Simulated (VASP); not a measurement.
# BeI2 (Ibam) in VASP: further runs

One crystal, BeI2, is run at these levels: PBE; tasks: single point.

Program: VASP 6.6.1. These are calculated values, not measurements. Logs are shortened: lines on timing, memory, paths and dates and some standing lists are left out, and cuts for length are marked.

### Step 1. Starting point

It takes space group Ibam (No. 72, orthorhombic). The conventional cell has a = 6.827 Å, b = 12.523 Å, c = 6.130 Å, α = 90.00°, β = 90.00°, γ = 90.00°. Be (site symmetry 222) is surrounded by 4 I at 2.43 Å. I (site symmetry m) has 2 Be at 2.43 Å as nearest neighbours.

The cell comes from a database or a generator and needn't be the stable form of this composition.

### Step 2. Single point, PBE

The input, INCAR:

```
SYSTEM = BeI2
PREC = Accurate
ENCUT = 520
EDIFF = 1E-6
ISMEAR = 0
SIGMA = 0.02
LREAL = .False.
LASPH = .True.
NELM = 100
ALGO = Fast
ISIF = 2
LWAVE = .False.
LCHARG = .False.
GGA = PE
NBANDS = 25
```

The input, KPOINTS:

```
Automatic mesh
0
Gamma
  6 6 6
  0 0 0
```

The input, POSCAR:

```
BeI2
1.0
   -3.4134126862      6.2615208365      3.0650612534
    3.4134126862     -6.2615208365      3.0650612534
    3.4134126862      6.2615208365     -3.0650612534
Be I
2 4
Direct
    0.2500000000      0.2500000000      0.0000000000
    0.7500000000      0.7500000000      0.0000000000
    0.6062540117      0.3051450186      0.9113990303
    0.1062540117      0.1948549814      0.3011089932
    0.8937459883      0.8051450186      0.6988910069
    0.3937459883      0.6948549814      0.0886009697
```

Potentials or basis: VASP PAW PBE potentials, release 64 (Be, I).

On the command line:

```
cat potpaw_PBE.64/Be/POTCAR potpaw_PBE.64/I/POTCAR > POTCAR
mpirun -np 1 vasp_std > vasp.out
```

OUTCAR:

```text
SYSTEM = BeI2
   PREC = Accurate
   ENCUT = 520
   EDIFF = 1E-6
   ISMEAR = 0
   LREAL = .False.
   LASPH = .True.
   NELM = 100
   ISIF = 2
   GGA = PE

 ion  position               nearest neighbor table
   1  0.250  0.250  0.000-   6 2.43   5 2.43   3 2.43   4 2.43
   2  0.750  0.750  0.000-   3 2.43   5 2.43   6 2.43   4 2.43
   3  0.606  0.305  0.911-   2 2.43   1 2.43
   4  0.106  0.195  0.301-   2 2.43   1 2.43
   5  0.894  0.805  0.699-   1 2.43   2 2.43
   6  0.394  0.695  0.089-   1 2.43   2 2.43

  LATTYP: Found a body centered orthorhombic cell.
 ALAT       =     6.1301225068
 B/A-ratio  =     1.1136523560
 C/A-ratio  =     2.0428697239

  Lattice vectors:

 A1 = (   3.4134126862,   6.2615208365,  -3.0650612534)
 A2 = (  -3.4134126862,   6.2615208365,   3.0650612534)
 A3 = (   3.4134126862,  -6.2615208365,   3.0650612534)

Analysis of symmetry for initial positions (statically):
=====================================================================
 Subroutine PRICEL returns:
 Original cell was already a primitive cell.

 Routine SETGRP: Setting up the symmetry group for a
 body centered orthorhombic supercell.

 Subroutine GETGRP returns: Found  8 space group operations
 (whereof  4 operations were pure point group operations)
 out of a pool of  8 trial point group operations.

The static configuration has the point symmetry C_2h.
 The point group associated with its full space group is D_2h.

Analysis of symmetry for dynamics (positions and initial velocities):
=====================================================================
 Subroutine PRICEL returns:
 Original cell was already a primitive cell.

 Routine SETGRP: Setting up the symmetry group for a
 body centered orthorhombic supercell.

 Subroutine GETGRP returns: Found  8 space group operations
 (whereof  4 operations were pure point group operations)
 out of a pool of  8 trial point group operations.

The dynamic configuration has the point symmetry C_2h.
 The point group associated with its full space group is D_2h.

 Subroutine INISYM returns: Found  8 space group operations
 (whereof  4 operations are pure point group operations),
 and found     1 'primitive' translations

----------------------------------------------------------------------------------------

                                     Primitive cell

  volume of cell :     262.0401

  direct lattice vectors                    reciprocal lattice vectors
    -3.413412686  6.261520836  3.065061253     0.000000000  0.079852805  0.163128877
     3.413412686 -6.261520836  3.065061253     0.146480970  0.000000000  0.163128877
     3.413412686  6.261520836 -3.065061253     0.146480970  0.079852805  0.000000000

  length of vectors
     7.762256749  7.762256749  7.762256749     0.181624615  0.219243483  0.166832685

  position of ions in fractional coordinates (direct lattice)
     0.250000000  0.250000000  0.000000000
     0.750000000  0.750000000  0.000000000
     0.606254012  0.305145019  0.911399030
     0.106254012  0.194854981  0.301108993
     0.893745988  0.805145019  0.698891007
     0.393745988  0.694854981  0.088600970

  ion indices of the primitive-cell ions
   primitive index   ion index
                 1           1
                 2           2
                 3           3
                 4           4
                 5           5
                 6           6

----------------------------------------------------------------------------------------

 KPOINTS: Automatic mesh

Automatic generation of k-mesh.
 Grid dimensions read from file:
 generate k-points for:    6    6    6

 Generating k-lattice:

  Cartesian coordinates                     Fractional coordinates (reciprocal lattice)
     0.000000000  0.013308801  0.027188146     0.166666667  0.000000000 -0.000000000
     0.024413495  0.000000000  0.027188146     0.000000000  0.166666667 -0.000000000
     0.024413495  0.013308801  0.000000000     0.000000000  0.000000000  0.166666667

  Length of vectors
     0.030270769  0.036540581  0.027805448

  Shift w.r.t. Gamma in fractional coordinates (k-lattice)
     0.000000000  0.000000000  0.000000000

 Subroutine IBZKPT returns following result:
 ===========================================

 Found     46 irreducible k-points:

 Following reciprocal coordinates:
            Coordinates               Weight
  0.000000  0.000000  0.000000      1.000000
  0.166667  0.000000  0.000000      4.000000
  0.333333 -0.000000  0.000000      4.000000
  0.500000 -0.000000  0.000000      2.000000
  0.000000  0.166667  0.000000      4.000000
  0.166667  0.166667  0.000000      8.000000
[... 16 lines left out ...]
 -0.166667  0.166667  0.166667      2.000000
  0.166667  0.333333  0.166667      4.000000
 [... further k-points ...]
   k-points           NKPTS =     46   k-points in BZ     NKDIM =     46   number of bands    NBANDS=     25
   number of dos      NEDOS =    301   number of ions     NIONS =      6
   total plane-waves  NPLWV = 216000
   dimension x,y,z NGX =    60 NGY =   60 NGZ =   60
   dimension x,y,z NGXF=   120 NGYF=  120 NGZF=  120
   ions per type =               2   4
   NGX,Y,Z   is equivalent  to a cutoff of  12.85, 12.85, 12.85 a.u.
   NGXF,Y,Z  is equivalent  to a cutoff of  25.70, 25.70, 25.70 a.u.
 SYSTEM =  BeI2
   PREC   = accura    normal or accurate (medium, high low for compatibility)
   ISTART =      0    job   : 0-new  1-cont  2-samecut
   ICHARG =      2    charge: 1-file 2-atom 10-const
   ISPIN  =      1    spin polarized calculation?
   LNONCOLLINEAR =      F non collinear calculations
   LSORBIT =      F    spin-orbit coupling
   LASPH  =      T    aspherical Exc in radial PAW
   ENCUT  =  520.0 eV  38.22 Ry    6.18 a.u.  14.43 14.43 14.43*2*pi/ulx,y,z
   NELM   =    100;   NELMIN=  2; NELMDL= -5     # of ELM steps
   EDIFF  = 0.1E-05   stopping-criterion for ELM
   LREAL  =      F    real-space projection
   EDIFFG = 0.1E-04   stopping-criterion for IOM
   NSW    =      0    number of steps for IOM
   IBRION =     -1    ionic relax: 0-MD 1-quasi-New 2-CG
   NFREE  =      0    steps in history (QN), initial steepest desc. (CG)
   ISIF   =      2    stress and relaxation
   ISYM   =      2    0-nonsym 1-usesym 2-fastsym
   POTIM  = 0.5000    time-step for ionic-motion
   TEBEG  =    0.0;   TEEND  =   0.0 temperature during run
   PSTRESS=    0.0 pullay stress
   NELECT =      32.0000    total number of electrons
   NUPDOWN=      -1.0000    fix difference up-down
   EMIN   =  10.00;   EMAX   =-10.00  energy-range for DOS
   EFERMI =   0.00;   METHOD = LEGACY
   ISMEAR =     0;   SIGMA  =   0.02  broadening in eV -4-tet -1-fermi 0-gaus
   EFERMI_NEDOS =   21; number of points for ismear=-14 and -15
   IALGO  =     68    algorithm
   IMIX   =      4    mixing-type and parameters
     AMIX     =   0.40;   BMIX     =  1.00
     AMIX_MAG =   1.60;   BMIX_MAG =  1.00
  volume/ion in A,a.u.               =      43.67       294.72
  Fermi-wavevector in a.u.,A,eV,Ry     =   0.812211  1.534856  8.975584  0.659687
  Thomas-Fermi vector in A             =   1.921712
   LORBIT       =      0    0 simple, 1 ext, 2 COOP (PROOUT), +10 PAW based schemes
   GGA     = PE    functional components
   LHFCALC =     F    Hartree Fock is set to
   AEXX    =    0.0000 exact exchange contribution
   IVDW    =     0    specifies the selected vdW correction
   LEPSILON=     F    determine dielectric tensor
   LRPA    =     F    only Hartree local field effects (RPA)
 non-spin polarized calculation
 RMM-DIIS sequential band-by-band and
 Gauss-broadening in eV      SIGMA  =   0.02
  energy-cutoff  :      520.00
  volume of cell :      262.04
 maximum number of plane-waves:      7087
 NGX is ok and might be reduce to    60
   NGX = 29   NGY = 29   NGZ = 29

 number of electron      31.9999999 magnetization

 Free energy of the ion-electron system (eV)
  ---------------------------------------------------
  ext. energy  EPLUGINS =         0.00000000
  ---------------------------------------------------
  free energy    TOTEN  =       -17.09630051 eV

  energy without entropy =      -17.09630051  energy(sigma->0) =      -17.09630051

 E-fermi :  -0.0277     XC(G=0):  -6.6562

 val. band max:       -0.1316009045   @ k =  -0.3333   0.3333   0.1667
 cond. band min:       4.0661065624   @ k =  -0.3333  -0.3333   0.3333
 fundamental gap:      4.1977074669
 Fermi energy:        -0.0277444808

 k-point     1 :       0.0000    0.0000    0.0000
  band No.  band energies     occupation
      1     -12.1652      2.00000
      2     -11.4402      2.00000
      3     -11.3268      2.00000
      4     -11.3190      2.00000
      5      -3.8263      2.00000
      6      -3.6666      2.00000
[... 17 lines left out ...]
     24       6.7894      0.00000
     25       6.8392      0.00000

 k-point     2 :       0.1667    0.0000    0.0000
  band No.  band energies     occupation
      1     -12.1191      2.00000
      2     -11.4909      2.00000
      3     -11.3298      2.00000
      4     -11.3230      2.00000
      5      -3.8029      2.00000
      6      -3.7593      2.00000
[... 17 lines left out ...]
     24       6.3881      0.00000
     25       7.0215      0.00000

 k-point     3 :       0.3333   -0.0000    0.0000
  band No.  band energies     occupation
      1     -11.9913      2.00000
      2     -11.6280      2.00000
      3     -11.3355      2.00000
      4     -11.3314      2.00000
      5      -3.8086      2.00000
      6      -3.7690      2.00000
[... 17 lines left out ...]
     24       6.6037      0.00000
     25       7.0666      0.00000

 k-point     4 :       0.5000   -0.0000    0.0000
  band No.  band energies     occupation
      1     -11.8120      2.00000
      2     -11.8120      2.00000
      3     -11.3369      2.00000
      4     -11.3369      2.00000
      5      -3.7793      2.00000
      6      -3.7793      2.00000
[... 17 lines left out ...]
     24       6.4504      0.00000
     25       7.1864      0.00000

 k-point     5 :       0.0000    0.1667    0.0000
  band No.  band energies     occupation
      1     -12.1135      2.00000
      2     -11.4910      2.00000
      3     -11.3373      2.00000
      4     -11.3225      2.00000
      5      -3.7921      2.00000
      6      -3.7652      2.00000
[... 17 lines left out ...]
     24       6.3171      0.00000
     25       7.1058      0.00000

 k-point     6 :       0.1667    0.1667    0.0000
  band No.  band energies     occupation
      1     -11.9913      2.00000
      2     -11.6249      2.00000
      3     -11.3426      2.00000
      4     -11.3263      2.00000
      5      -3.8401      2.00000
      6      -3.7709      2.00000
[... 17 lines left out ...]
     24       6.5611      0.00000
     25       7.0781      0.00000
[... 393 lines left out ...]
 k-point    21 :       0.1667    0.1667    0.1667
  band No.  band energies     occupation
      1     -11.9711      2.00000
      2     -11.6240      2.00000
      3     -11.3573      2.00000
      4     -11.3378      2.00000
      5      -3.8566      2.00000
      6      -3.7504      2.00000
[... 17 lines left out ...]
     24       6.5629      0.00000
     25       7.4060      0.00000

 k-point    22 :       0.3333    0.1667    0.1667
  band No.  band energies     occupation
      1     -11.8011      2.00000
      2     -11.8011      2.00000
      3     -11.3485      2.00000
      4     -11.3485      2.00000
      5      -3.8152      2.00000
      6      -3.8152      2.00000
[... 17 lines left out ...]
     24       6.2567      0.00000
     25       7.5986      0.00000

 k-point    23 :      -0.1667    0.1667    0.1667
  band No.  band energies     occupation
      1     -12.1344      2.00000
      2     -11.4414      2.00000
      3     -11.3556      2.00000
      4     -11.3320      2.00000
      5      -3.7352      2.00000
      6      -3.6567      2.00000
[... 17 lines left out ...]
     24       6.8193      0.00000
     25       6.9058      0.00000

 k-point    24 :       0.1667    0.3333    0.1667
  band No.  band energies     occupation
      1     -11.7973      2.00000
      2     -11.7973      2.00000
      3     -11.3524      2.00000
      4     -11.3524      2.00000
      5      -3.8276      2.00000
      6      -3.8276      2.00000
[... 17 lines left out ...]
     24       6.2837      0.00000
     25       7.4159      0.00000

 [... further k-points ...]

------------------------ aborting loop because EDIFF is reached ----------------------------------------

  FORCE on cell =-STRESS in cart. coord.  units (eV):
  Direction    XX          YY          ZZ          XY          YZ          ZX
  --------------------------------------------------------------------------------------
  -------------------------------------------------------------------------------------
  Total        0.1363624      0.1126152      0.0762004      0.0000000      0.0000000      0.0000000
  in kB        0.8337529      0.6885570      0.4659079      0.0000000      0.0000000      0.0000000
  external PRESSURE =       0.6627393 kB  Pullay stress =       0.0000000 kB

 VOLUME and BASIS-vectors are now :
 -----------------------------------------------------------------------------
  energy-cutoff  :      520.00
  volume of cell :      262.04
      direct lattice vectors                 reciprocal lattice vectors
    -3.413412686  6.261520836  3.065061253     0.000000000  0.079852805  0.163128877
     3.413412686 -6.261520836  3.065061253     0.146480970  0.000000000  0.163128877
     3.413412686  6.261520836 -3.065061253     0.146480970  0.079852805  0.000000000

 POSITION                                       TOTAL-FORCE (eV/Angst)
 -----------------------------------------------------------------------------------
      0.00000      0.00000      1.53253         0.000000     -0.000000      0.000000
      0.00000      0.00000      4.59759         0.000000     -0.000000      0.000000
      2.08317      7.59214      0.00000        -0.011694      0.010332      0.000000
      1.33024      1.33062     -0.00000         0.011694      0.010332      0.000000
      2.08317      4.93090      3.06506        -0.011694     -0.010332     -0.000000
      1.33024     -1.33062      3.06506         0.011694     -0.010332     -0.000000
 -----------------------------------------------------------------------------------
    total drift:                               -0.000000     -0.000000      0.000000

  FREE ENERGIE OF THE ION-ELECTRON SYSTEM (eV)
  ---------------------------------------------------
  free  energy   TOTEN  =       -17.0963005069 eV

  energy  without entropy=      -17.0963005069  energy(sigma->0) =      -17.09630051
```

Run time: 5.9 min. Hardware: 1 thread of Intel Xeon Platinum 8259CL at 2.50GHz (Skylake/Cascade Lake), shared host; peak memory 0.63 GiB.

What came out:

```
Free energy            : -17.0963 eV
Pressure               : 0.1 GPa
Largest force          : 0.016 eV/Å
Band gap on the k mesh : 4.20 eV, indirect (least direct gap 4.43 eV)
```

Forces in eV/Å, atoms in the order of the input:
```
Be   0.000  0.000  0.000
Be   0.000  0.000  0.000
I   -0.012  0.010  0.000
I    0.012  0.010  0.000
I   -0.012 -0.010  0.000
I    0.012 -0.010  0.000
```

Levels at points of the mesh, in eV from the valence-band top:
```tsv
k point	band 13	band 14	band 15	band 16	band 17	band 18	band 19	band 20
(0.00, 0.00, 0.00)	-0.43	-0.32	-0.29	-0.16	4.57	4.63	4.98	5.79
(0.50, 0.00, 0.00)	-0.75	-0.75	-0.18	-0.18	4.62	4.62	5.82	5.82
(0.00, 0.50, 0.00)	-0.51	-0.51	-0.23	-0.23	4.60	4.60	5.52	5.52
(0.50, 0.50, 0.00)	-0.98	-0.58	-0.49	0.00	5.02	5.25	5.46	5.57
(0.50, 0.50, 0.50)	-0.99	-0.59	-0.49	-0.09	4.34	4.86	5.26	5.43
```

Caveat: spin-orbit coupling is left out, which moves the levels of the heavy elements.

### Step 3. Single point, PBE

The input, INCAR:

```
PREC = Accurate
ENCUT = 520
EDIFF = 1E-6
ISMEAR = 0
SIGMA = 0.02
LREAL = False
LASPH = True
NELM = 100
ALGO = Fast
ISIF = 2
LWAVE = False
LCHARG = False
GGA = PE
NBANDS = 25
```

The input, KPOINTS:

```
Automatic mesh
0
Gamma
  6 6 6
```

Changes to POSCAR since step 2:

```diff
@@ -12,3 +12,3 @@
     0.1062540117      0.1948549814      0.3011089932
-    0.8937459883      0.8051450186      0.6988910069
+    0.8937459883      0.8051450186      0.6988910068
     0.3937459883      0.6948549814      0.0886009697
```

Potentials or basis: VASP PAW PBE potentials, release 64 (Be, I).

On the command line:

```
cat potpaw_PBE.64/Be/POTCAR potpaw_PBE.64/I/POTCAR > POTCAR
mpirun -np 1 vasp_std > vasp.out
```

Wall time 8.2 min (1 thread of Intel Xeon Platinum 8259CL at 2.50GHz (Skylake/Cascade Lake), shared host); peak memory 0.63 GiB.

It converged, with:

| Item | Value |
| --- | --- |
| Free energy | -17.0963 eV |
| Pressure | 0.1 GPa |
| Largest force | 0.016 eV/Å |
| Band gap on the k mesh | 4.20 eV, indirect (least direct gap 4.43 eV) |

Forces in eV/Å, atoms in the order of the input:
```
Be   0.000  0.000  0.000
Be   0.000  0.000  0.000
I   -0.012  0.010  0.000
I    0.012  0.010  0.000
I   -0.012 -0.010  0.000
I    0.012 -0.010  0.000
```

Levels at points of the mesh, in eV from the valence-band top:
```csv
k point,band 13,band 14,band 15,band 16,band 17,band 18,band 19,band 20
"(0.00, 0.00, 0.00)",-0.43,-0.32,-0.29,-0.16,4.57,4.63,4.98,5.79
"(0.50, 0.00, 0.00)",-0.75,-0.75,-0.18,-0.18,4.62,4.62,5.82,5.82
"(0.00, 0.50, 0.00)",-0.51,-0.51,-0.23,-0.23,4.60,4.60,5.52,5.52
"(0.50, 0.50, 0.00)",-0.98,-0.58,-0.49,0.00,5.02,5.25,5.46,5.57
"(0.50, 0.50, 0.50)",-0.99,-0.59,-0.49,-0.09,4.34,4.86,5.26,5.43
```

Caveat: spin-orbit coupling is left out, which moves the levels of the heavy elements. A k mesh can miss the band edges.
